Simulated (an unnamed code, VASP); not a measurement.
# C (undercooled, nearly rigid carbon at 4800 K): VASP beside the unnamed code

Aim: how closely do two programs agree when they are given the same cell, functional and k mesh? Of the first pair: The structure shown is the start of the unnamed-code relaxation below; VASP solves that cell, so the two are compared at the walk's first step.

Calculated with the unnamed code; plane waves, with VASP 6.6.1 beside it; PBE.

**1. The structure**

The cell holds 160 atoms: 160 C. Cell: a = 11.661 Å, b = 11.974 Å, c = 11.843 Å, α = 91.2°, β = 90.6°, γ = 91.3°. As first built, before any earlier steps moved the atoms or strained the cell (in the runner's words): 160 atoms (160 C) placed at random at 1.8 g/cm^3, melted at 5500 K for 10 ps at fixed volume with the LCBOP (Los and Fasolino, Phys. Rev. B 68, 024107 (2003)). Snapshot at the end of a hold of 5 ps at 4800 K and fixed volume.

**2. The unnamed code: relaxation, PBE**

The unnamed code runs on its default PAW (the set named soft_2) files.

The two programs are compared at the cell with which this relaxation starts, whose forces are those of its first step.

Contents of input.yaml:

```yaml
crystal:
  lattice:
    - [11.66054, -0.13249, -0.05988]
    - [-0.13249, 11.97304, -0.12594]
    - [-0.05988, -0.12594, 11.84266]
  atoms:
    - { symbol: C, position: [0.6393, 0.89676, 0.49391] }
    - { symbol: C, position: [0.8692, 0.64583, 0.77905] }
    - { symbol: C, position: [0.39542, 0.31043, 0.05777] }
    - { symbol: C, position: [0.18866, 0.27131, 0.3392] }
    - { symbol: C, position: [0.9721, 0.75899, 0.19962] }
    - { symbol: C, position: [0.78276, 0.02394, 0.55768] }
    - { symbol: C, position: [0.90131, 0.13693, 0.27394] }
    - { symbol: C, position: [0.49136, 0.42977, 0.69078] }
    - { symbol: C, position: [0.79657, 0.16356, 0.84952] }
    - { symbol: C, position: [0.02348, 0.30734, 0.22886] }
    - { symbol: C, position: [0.83926, 0.76547, 0.8136] }
    - { symbol: C, position: [0.81878, 0.93125, 0.28457] }
    - { symbol: C, position: [0.02053, 0.2481, 0.86436] }
    - { symbol: C, position: [0.20517, 0.03051, 0.46835] }
    - { symbol: C, position: [0.16759, 0.55495, 0.19744] }
    - { symbol: C, position: [0.58423, 0.13806, 0.17175] }
    - { symbol: C, position: [0.24504, 0.56825, 0.9674] }
    - { symbol: C, position: [0.24538, 0.30106, 0.88968] }
    - { symbol: C, position: [0.31354, 0.11519, 0.05251] }
    - { symbol: C, position: [0.31724, 0.97314, 0.85291] }
    - { symbol: C, position: [0.14786, 0.59016, 0.50293] }
    - { symbol: C, position: [0.08027, 0.32731, 0.34176] }
    - { symbol: C, position: [0.92714, 0.57109, 0.50777] }
    - { symbol: C, position: [0.08878, 0.7884, 0.38336] }
    - { symbol: C, position: [0.84743, 0.83423, 0.05601] }
    - { symbol: C, position: [0.98944, 0.36597, 0.85396] }
    - { symbol: C, position: [0.25958, 0.29671, 0.44356] }
    - { symbol: C, position: [0.53045, 0.90375, 0.97067] }
    - { symbol: C, position: [0.8027, 0.23037, 0.64838] }
    - { symbol: C, position: [0.42743, 0.93915, 0.04532] }
[... 124 atom lines left out ...]
    - { symbol: C, position: [0.50896, 0.4688, 0.99962] }
    - { symbol: C, position: [0.28893, 0.86638, 0.34375] }
    - { symbol: C, position: [0.15056, 0.23044, 0.85169] }
    - { symbol: C, position: [0.73653, 0.78237, 0.88427] }
    - { symbol: C, position: [0.48139, 0.73159, 0.69936] }
    - { symbol: C, position: [0.67669, 0.56834, 0.73715] }
kpoints:
  mp_grid: { grid: [1, 1, 1] }
hamiltonian:
  xc: pbe
scf:
  occupations: { method: fermi_dirac, width: 0.05 }
output:
  forces: true
  eigenvalues: true
  stress: true
relax:
  f_tol: 0.05
  max_steps: 70
```

On the command line:

```console
> dft run input.yaml --threads 4 --pin off --max-ram 8192MiB --backend cpu --events-out ev --progress --plain --runs-dir out
```

Numbers of over 12 decimals in the logs are rounded to 6 here.

The program printed:

```text
Warning: output.stress: scf.convergence.dr2_threshold = 1e-7 eV (the SCF's general default) is looser than the 1.08e-8 eV advised for a printed stress (1e-10 eV for each atom of the cell: 160, of which 108 are counted). What an SCF threshold leaves in a stress goes as its square root, and in the free energy as the threshold itself, and one threshold admits the most on a small cell: [figures from the program's tests c [...]
Engine: dft, x86_64-unknown-linux-gnu
Pseudopotentials: kind: paw
Pseudopotential: C, paw, valence charge 4, recommended cutoff 420 eV (normal), C.paw
Functional definition: PBE
  parameter kappa = 0.804
  parameter beta = 0.066725
  exchange = pbe_x(kappa = kappa, mu = beta*pi^2/3)
  correlation = pbe_c(beta = beta)
Crystal: 160 atoms, lattice volume = 1652.941 Å³
Basis set: ecut = 420 eV, 32311 PW (Γ), exchange–correlation on 160×162×160 points (8 copies of the dense FFT grid, shifted against one another)
Bands: 480, of which v1, the nominal top of the filled ones, is band 320 counted from 1 (319 counted from 0)
Symmetry: 1 space group operations
Space group: P1 (ITA 1), of the structure as read, at distance tolerance 1.2e-4 Å
k-points: 1
Non-local potential: C, projectors of the file, l = 0: 2, l = 1: 2, l = 2: 1
PAW form: soft (Blöchl's): semilocal exchange-correlation on the pseudo side does not see the compensation charge
PAW one-centre angular grid: C, 110 points (default); XC on 64 Gauss nodes
Initial density: superposition of atomic densities (neutral atoms: chi_scale 0, normalization atom), corrected by the library's trained network
Initial wavefunctions: pseudopotential atomic-orbital guess
Functional: x = pbe(κ = 0.804, μ = 0.219515), c = pbe(β = 0.066725)
SCF iter   1: F=—  HF=-40012.351293 eV  |F-HF|=—  |Δ(HF+E_count)|=         —  Δρ=1.45e-2  dr2=7.21e0  ethr=1.77e-3  ⟨swp⟩=6.0  Hψ=2119  notcnv=0  defer=100
preconditioner: auto → LDOS  [insulator: Δε(μ)=0.240 eV  Ē_g=13.676 eV  σ=0.050 eV  W_gap=0.83  n_scr=356 (ndim 8)  ℏωp=23.1 eV  f_vac=0.128  D(μ)=6.64/eV (n_scr^D=18)  ε∞_Penn≈3.9  β→1.0]
SCF iter   2: F=—  HF=-40012.938222 eV  |F-HF|=—  |Δ(HF+E_count)|=   5.87e-1  Δρ=1.73e-2  dr2=1.64e1  ethr=1.13e-3  ⟨swp⟩=2.0  Hψ=771  notcnv=0  defer=136  recentre
SCF iter   3: F=—  HF=-40011.435255 eV  |F-HF|=—  |Δ(HF+E_count)|=    1.50e0  Δρ=6.09e-3  dr2=1.48e0  ethr=1.13e-3  ⟨swp⟩=2.0  Hψ=605  notcnv=0  defer=136
SCF iter   4: F=—  HF=-40011.293299 eV  |F-HF|=—  |Δ(HF+E_count)|=   1.42e-1  Δρ=1.20e-3  dr2=4.35e-2  ethr=2.31e-4  ⟨swp⟩=2.0  Hψ=567  notcnv=0  defer=133
SCF iter   5: F=—  HF=-40011.291404 eV  |F-HF|=—  |Δ(HF+E_count)|=   1.89e-3  Δρ=6.53e-4  dr2=1.22e-2  ethr=6.80e-6  ⟨swp⟩=2.0  Hψ=605  notcnv=0  defer=133
SCF iter   6: F=—  HF=-40011.290255 eV  |F-HF|=—  |Δ(HF+E_count)|=   1.15e-3  Δρ=3.13e-4  dr2=2.70e-3  ethr=1.91e-6  ⟨swp⟩=2.0  Hψ=595  notcnv=0  defer=133
SCF iter   7: F=—  HF=-40011.290227 eV  |F-HF|=—  |Δ(HF+E_count)|=   2.82e-5  Δρ=1.62e-4  dr2=6.82e-4  ethr=4.22e-7  ⟨swp⟩=2.0  Hψ=427  notcnv=0  defer=133
SCF iter   8: F=—  HF=-40011.290199 eV  |F-HF|=—  |Δ(HF+E_count)|=   2.81e-5  Δρ=7.64e-5  dr2=1.35e-4  ethr=1.06e-7  ⟨swp⟩=2.0  Hψ=598  notcnv=0  defer=133
SCF iter   9: F=-40011.290170 eV  HF=-40011.290196 eV  |F-HF|=2.67e-5  |Δ(HF+E_count)|=   2.17e-6  Δρ=3.98e-5  dr2=3.82e-5  ethr=9.77e-9  ⟨swp⟩=22.0  Hψ=3153  notcnv=0
SCF 1 converged in 9 iterations: F = -40011.290170 eV  dr2 = 3.82e-5
  greatest PAW one-centre occupation: 0.699 electrons in one spin orbital (limit 2), on the C atom at site 94 (counted from 0), in its partial waves of l = 0
relax step   1: F+E_penalty+E_count = -40011.29016977 eV  Δ(F+E_penalty+E_count) = +0.000e0 eV  max|allowed force component| = 1.185e0 eV/Å  Δτ_max = 0.0000 Å  (9 SCF iters, dr2 threshold 6.25e-5 eV, accepted)
Initial density: handed on by an earlier stage of this run
Initial wavefunctions: those handed on with the density
iter 1 solved again at ethr=3.20e-4 eV; its pass at ethr=3.10e-3 eV (dr2=2.05e0 eV) is discarded
[...]
- { symbol: C, position: [0.433989, 0.576931, 0.202411] }
    - { symbol: C, position: [0.200463, 0.119238, 0.545938] }
    - { symbol: C, position: [0.369142, 0.739007, 0.084396] }
    - { symbol: C, position: [0.484430, 0.382522, 0.081072] }
    - { symbol: C, position: [0.727331, 0.875201, 0.223559] }
    - { symbol: C, position: [0.033356, 0.634251, 0.510089] }
    - { symbol: C, position: [0.031362, 0.835471, 0.592271] }
    - { symbol: C, position: [0.107717, 0.350467, 0.141404] }
    - { symbol: C, position: [0.150202, 0.463738, 0.121721] }
    - { symbol: C, position: [0.757610, 0.757834, 0.204039] }
    - { symbol: C, position: [0.815470, 0.756028, 0.568157] }
    - { symbol: C, position: [0.536557, 0.397582, 0.196873] }
    - { symbol: C, position: [0.183593, 0.805567, 0.311920] }
    - { symbol: C, position: [0.864946, 0.768227, 0.141764] }
    - { symbol: C, position: [0.049003, 0.417266, 0.430723] }
    - { symbol: C, position: [0.051222, 0.032161, 0.649936] }
    - { symbol: C, position: [0.391634, 0.871578, 0.278002] }
    - { symbol: C, position: [0.247315, 0.403103, 0.493335] }
    - { symbol: C, position: [0.069816, 0.753044, 0.131627] }
    - { symbol: C, position: [0.635760, 0.891576, 0.043628] }
    - { symbol: C, position: [0.266341, 0.822269, 0.104766] }
    - { symbol: C, position: [0.634457, 0.602672, 0.862413] }
    - { symbol: C, position: [0.219838, 0.899879, 0.018544] }
    - { symbol: C, position: [0.511036, 0.773113, 0.912187] }
[...]
- { symbol: C, position: [0.555918, 0.526417, 0.917356] }
    - { symbol: C, position: [0.316628, 0.988064, 0.989616] }
    - { symbol: C, position: [0.505369, 0.463358, 0.993838] }
    - { symbol: C, position: [0.288414, 0.864480, 0.342417] }
    - { symbol: C, position: [0.149325, 0.230857, 0.847639] }
    - { symbol: C, position: [0.735638, 0.785992, 0.891357] }
    - { symbol: C, position: [0.481144, 0.737352, 0.698618] }
    - { symbol: C, position: [0.679213, 0.567215, 0.751394] }
```

The job ended after 5.6 min (4 threads of Intel Xeon 6975P-C (Granite Rapids), shared host; peak memory 2.4 GiB).

**3. VASP: single point, PBE, start cell, pair 1**

The same cell, functional, mesh and smearing now go to VASP, with its own data sets.

Lines of VASP's logs that name or quote its potential files are left out.

Contents of INCAR:

```
SYSTEM = C
PREC = Accurate
ENCUT = 520
EDIFF = 1E-06
NELM = 120
ISMEAR = -1
SIGMA = 0.05
LREAL = Auto
ALGO = Normal
GGA = PE
NBANDS = 432
LORBIT = 11
LWAVE = .FALSE.
LCHARG = .FALSE.
ISIF = 2
LASPH = .TRUE.
GGA_COMPAT = .FALSE.
EFERMI = MIDGAP
```

Contents of POSCAR:

```
C
1.0
   11.6605400000     -0.1324900000     -0.0598800000
   -0.1324900000     11.9730400000     -0.1259400000
   -0.0598800000     -0.1259400000     11.8426600000
C
160
Direct
    0.6393002967      0.8967567163      0.4939108986
    0.8691977901      0.6458320644      0.7790465701
    0.3954180478      0.3104278220      0.0577718952
    0.1886582815      0.2713107582      0.3392029945
    0.9721000766      0.7589913096      0.1996170386
    0.7827566838      0.0239405659      0.5576776286
    0.9013086947      0.1369338774      0.2739431696
    0.4913584181      0.4297736122      0.6907779359
    0.7965702793      0.1635613318      0.8495217749
    0.0234829659      0.3073433235      0.2288601529
    0.8392608609      0.7654662585      0.8135974317
    0.8187804233      0.9312521665      0.2845737756
    0.0205331859      0.2480971786      0.8643560556
    0.2051694709      0.0305074644      0.4683515070
    0.1675864435      0.5549525633      0.1974409298
    0.5842333499      0.1380631164      0.1717495530
    0.2450414673      0.5682517076      0.9674041730
    0.2453798125      0.3010561224      0.8896825841
    0.3135365696      0.1151882744      0.0525119678
    0.3172412047      0.9731402465      0.8529125793
    0.1478581354      0.5901615792      0.5029257527
    0.0802732617      0.3273083905      0.3417583534
    0.9271413646      0.5710901690      0.5077693965
    0.0887789687      0.7883998331      0.3833604241
    0.8474290703      0.8342267100      0.0560099306
    0.9894414840      0.3659670901      0.8539582874
    0.2595824682      0.2967127673      0.4435584408
    0.5304523877      0.9037492119      0.9706672035
    0.8027026749      0.2303681790      0.6483829144
    0.4274279809      0.9391463756      0.0453167179
[... 124 atom lines left out ...]
    0.5089616716      0.4687968986      0.9996163789
    0.2889291656      0.8663774682      0.3437498549
    0.1505616780      0.2304435095      0.8516868414
    0.7365273328      0.7823700369      0.8842721938
    0.4813933094      0.7315900541      0.6993582762
    0.6766873727      0.5683427744      0.7371483374
```

Contents of KPOINTS:

```
Automatic mesh
0
Gamma
1 1 1
0 0 0
```

PAW data sets: C (PBE family, release 64).

On the command line:

```console
> export OMP_NUM_THREADS=3
> mpirun -np 1 vasp_gam
```

The program printed:

```text
[banner, memory and clock lines left out]
running    1 mpi-ranks, on    1 nodes
[...]
Offloading initialized ...    1 GPUs detected
[...]
LDA part: xc-table for (Slater+PW92), standard interpolation
 POSCAR, INCAR and KPOINTS ok, starting setup
[...]
entering main loop
       N       E                     dE             d eps       ncg     rms          rms(c)
DAV:   1     0.456571417024E+04    0.45657E+04   -0.36237E+05   864   0.144E+03
DAV:   2    -0.924667243442E+03   -0.54904E+04   -0.51918E+04  1072   0.332E+02
DAV:   3    -0.139364996185E+04   -0.46898E+03   -0.45379E+03  1048   0.949E+01
DAV:   4    -0.140904268442E+04   -0.15393E+02   -0.15217E+02  1064   0.184E+01
[...]
DAV:  20    -0.133704153365E+04    0.47409E-05   -0.12064E-05   968   0.598E-03    0.823E-03
DAV:  21    -0.133704153098E+04    0.26745E-05   -0.44788E-06   736   0.347E-03    0.316E-03
DAV:  22    -0.133704153041E+04    0.56252E-06   -0.11305E-06   640   0.194E-03
   1 F= -.13370415E+04 E0= -.13369671E+04  d E =-.148797E+00
```

Hardware: 1 × NVIDIA H100 80GB HBM3 (shared with other runs) with 1 MPI rank × 3 threads of AMD EPYC 7R13 (Zen 3), shared host.

Parts of OUTCAR (step 3):

```text
  FREE ENERGIE OF THE ION-ELECTRON SYSTEM (eV)
  ---------------------------------------------------
  free  energy   TOTEN  =     -1337.0415304126 eV

  energy  without entropy=    -1336.8927329398  energy(sigma->0) =    -1336.96713168
```

The run ends at a pressure of -11.96 GPa, with forces up to 1.3 eV/Å.

**4. Differences**

Known differences besides the potentials themselves: the cutoff is 420 eV in the unnamed code and 520 eV in VASP (PREC = Accurate, projectors in real space). Total energies have different zeros and are not compared.

Forces on 10 of the 160 atoms, those with the largest forces and the largest differences (eV/Å; atoms numbered as in POSCAR):

```
atom         unnamed x, y, z            VASP x, y, z
 C14   0.826, -0.660, -0.106   0.812, -0.647, -0.088
 C32     0.665, 0.396, 0.667     0.642, 0.393, 0.658
 C39   -0.878, 0.008, -0.129  -0.813, -0.011, -0.118
 C44    -0.665, 0.805, 0.080    -0.645, 0.788, 0.071
 C71  -0.808, -0.408, -0.465  -0.780, -0.384, -0.450
C144    0.873, -0.063, 0.321    0.800, -0.076, 0.280
C146    0.339, 0.725, -0.745    0.326, 0.706, -0.719
C150  -0.682, -0.056, -0.937  -0.660, -0.058, -0.919
C152  -0.529, -0.151, -1.185  -0.521, -0.152, -1.144
C153   -0.757, -0.156, 0.292   -0.694, -0.126, 0.276
```

The forces differ by 17 meV/Å r.m.s., which is 5.5 % of the r.m.s. force of 0.304 eV/Å (both taken over all components).

**5. The unnamed code: relaxation, PBE**

This run makes the geometry at which the two programs are then compared.

The structure compared here is the end of the unnamed-code relaxation.

This is the run of step 2 again, met here at its other cell.

**6. VASP: single point, PBE, relaxed atoms in a fixed cell, pair 2**

The same cell, functional, mesh and smearing now go to VASP, with its own data sets.

INCAR, as its differences from that of step 3:

```diff
@@ -2,3 +2,3 @@
 PREC = Accurate
-ENCUT = 520
+ENCUT = 600
 EDIFF = 1E-06
```

Contents of POSCAR:

```
C
1.0
   11.6605400000     -0.1324900000     -0.0598800000
   -0.1324900000     11.9730400000     -0.1259400000
   -0.0598800000     -0.1259400000     11.8426600000
C
160
Direct
    0.6451800000      0.8897100000      0.4908100000
    0.8699500000      0.6484800000      0.7961600000
    0.3940900000      0.3031700000      0.0479700000
    0.1876600000      0.2746100000      0.3430900000
    0.9749100000      0.7602500000      0.1948600000
    0.7827400000      0.0168800000      0.5600100000
    0.9069500000      0.1393300000      0.2708900000
    0.4967500000      0.4234600000      0.6979600000
    0.7976600000      0.1632200000      0.8485600000
    0.0293800000      0.3086800000      0.2286200000
    0.8409200000      0.7689800000      0.8220600000
    0.8262900000      0.9375800000      0.2731700000
    0.0206400000      0.2490300000      0.8616900000
    0.2146300000      0.0255900000      0.4736400000
    0.1593300000      0.5572400000      0.1872600000
    0.5794400000      0.1377200000      0.1770600000
    0.2461500000      0.5660900000      0.9673700000
    0.2431900000      0.2997200000      0.8864500000
    0.3162500000      0.1124600000      0.0568300000
    0.3140000000      0.9725200000      0.8529600000
    0.1453200000      0.5902000000      0.5063700000
    0.0805900000      0.3308600000      0.3426000000
    0.9279200000      0.5706000000      0.5190600000
    0.0882800000      0.7879600000      0.3814300000
    0.8483900000      0.8452400000      0.0567700000
    0.9898600000      0.3672500000      0.8566200000
    0.2531600000      0.2963900000      0.4497300000
    0.5290400000      0.9077500000      0.9735000000
    0.8041000000      0.2223800000      0.6456300000
    0.4240700000      0.9363300000      0.0454600000
[... 124 atom lines left out ...]
    0.5053700000      0.4633600000      0.9938400000
    0.2884100000      0.8644800000      0.3424200000
    0.1493300000      0.2308600000      0.8476400000
    0.7356400000      0.7859900000      0.8913600000
    0.4811400000      0.7373500000      0.6986200000
    0.6792100000      0.5672100000      0.7513900000
```

KPOINTS is that of step 3.

The program printed:

```text
[... set-up lines as in an earlier step ...]
 entering main loop
       N       E                     dE             d eps       ncg     rms          rms(c)
DAV:   1     0.495247562418E+04    0.49525E+04   -0.39152E+05   864   0.162E+03
DAV:   2    -0.908566379612E+03   -0.58610E+04   -0.55346E+04  1104   0.349E+02
DAV:   3    -0.140408840014E+04   -0.49552E+03   -0.48136E+03  1032   0.100E+02
DAV:   4    -0.142043897317E+04   -0.16351E+02   -0.16197E+02  1080   0.192E+01
[...]
DAV:  19    -0.133963529192E+04    0.50400E-05   -0.13662E-05   920   0.668E-03    0.485E-03
DAV:  20    -0.133963529034E+04    0.15881E-05   -0.24291E-06   744   0.295E-03    0.260E-03
DAV:  21    -0.133963529024E+04    0.95488E-07   -0.81697E-07   608   0.167E-03
   1 F= -.13396353E+04 E0= -.13395704E+04  d E =-.129740E+00
```

Hardware: 1 × NVIDIA H100 80GB HBM3 (shared with other runs) with 1 MPI rank × 3 threads of AMD EPYC 7R13 (Zen 3), shared host.

From OUTCAR (step 6):

```text
  FREE ENERGIE OF THE ION-ELECTRON SYSTEM (eV)
  ---------------------------------------------------
  free  energy   TOTEN  =     -1339.6352902414 eV

  energy  without entropy=    -1339.5055504928  energy(sigma->0) =    -1339.57042037
```

The run ends at a pressure of -6.21 GPa, with forces up to 0.094 eV/Å.

**7. Comparison**

What differs besides the data sets and the points named for the pairs above, as far as they apply: the cutoff is 420 eV in the unnamed code and 600 eV in VASP (PREC = Accurate, projectors in real space). Total energies have different zeros and are not compared.

Compared:

```
              quantity  unnamed  VASP  difference
        pressure (GPa)   -6.18  -6.21       +0.03
gap on the k mesh (eV)   0.124  0.124       0.000
```

The largest component of a force difference here is 63 meV/Å. A gap on the mesh is an upper bound, since the band edges may lie between its points.

**8. Summary of results**

```
r.m.s. force difference (single point, PBE, start cell, pair 1)                    : 5.5 % of the r.m.s. force
r.m.s. force difference (single point, PBE, relaxed atoms in a fixed cell, pair 2) : 18 meV/Å
```

**Reading.** The r.m.s. force difference is 5.5 % of the r.m.s. force (single point, PBE, start cell, pair 1), beyond the 3 % picked in this series as the mark of a large difference. What causes the difference of the single point, PBE, start cell, pair 1 pair stays open here. What causes the difference of the single point, PBE, relaxed atoms in a fixed cell, pair 2 pair stays open here. How closely two codes agree says nothing of how well the functional describes the real material.

[Lines on the potential files, build, host, timing and source positions are cut from VASP's logs without a mark.]

[Logs are printed without paths, hosts, clocks, repeated set-up lines and the standing remarks that a program may print on its own settings, such as how far it seeks lower states.]

[Hosts, paths, dates, database ids (printed as entryN), source tags and the programs' standing remarks are cut or masked in the printed files.]

[VASP runs that did not converge can be left out without a line of their own.]
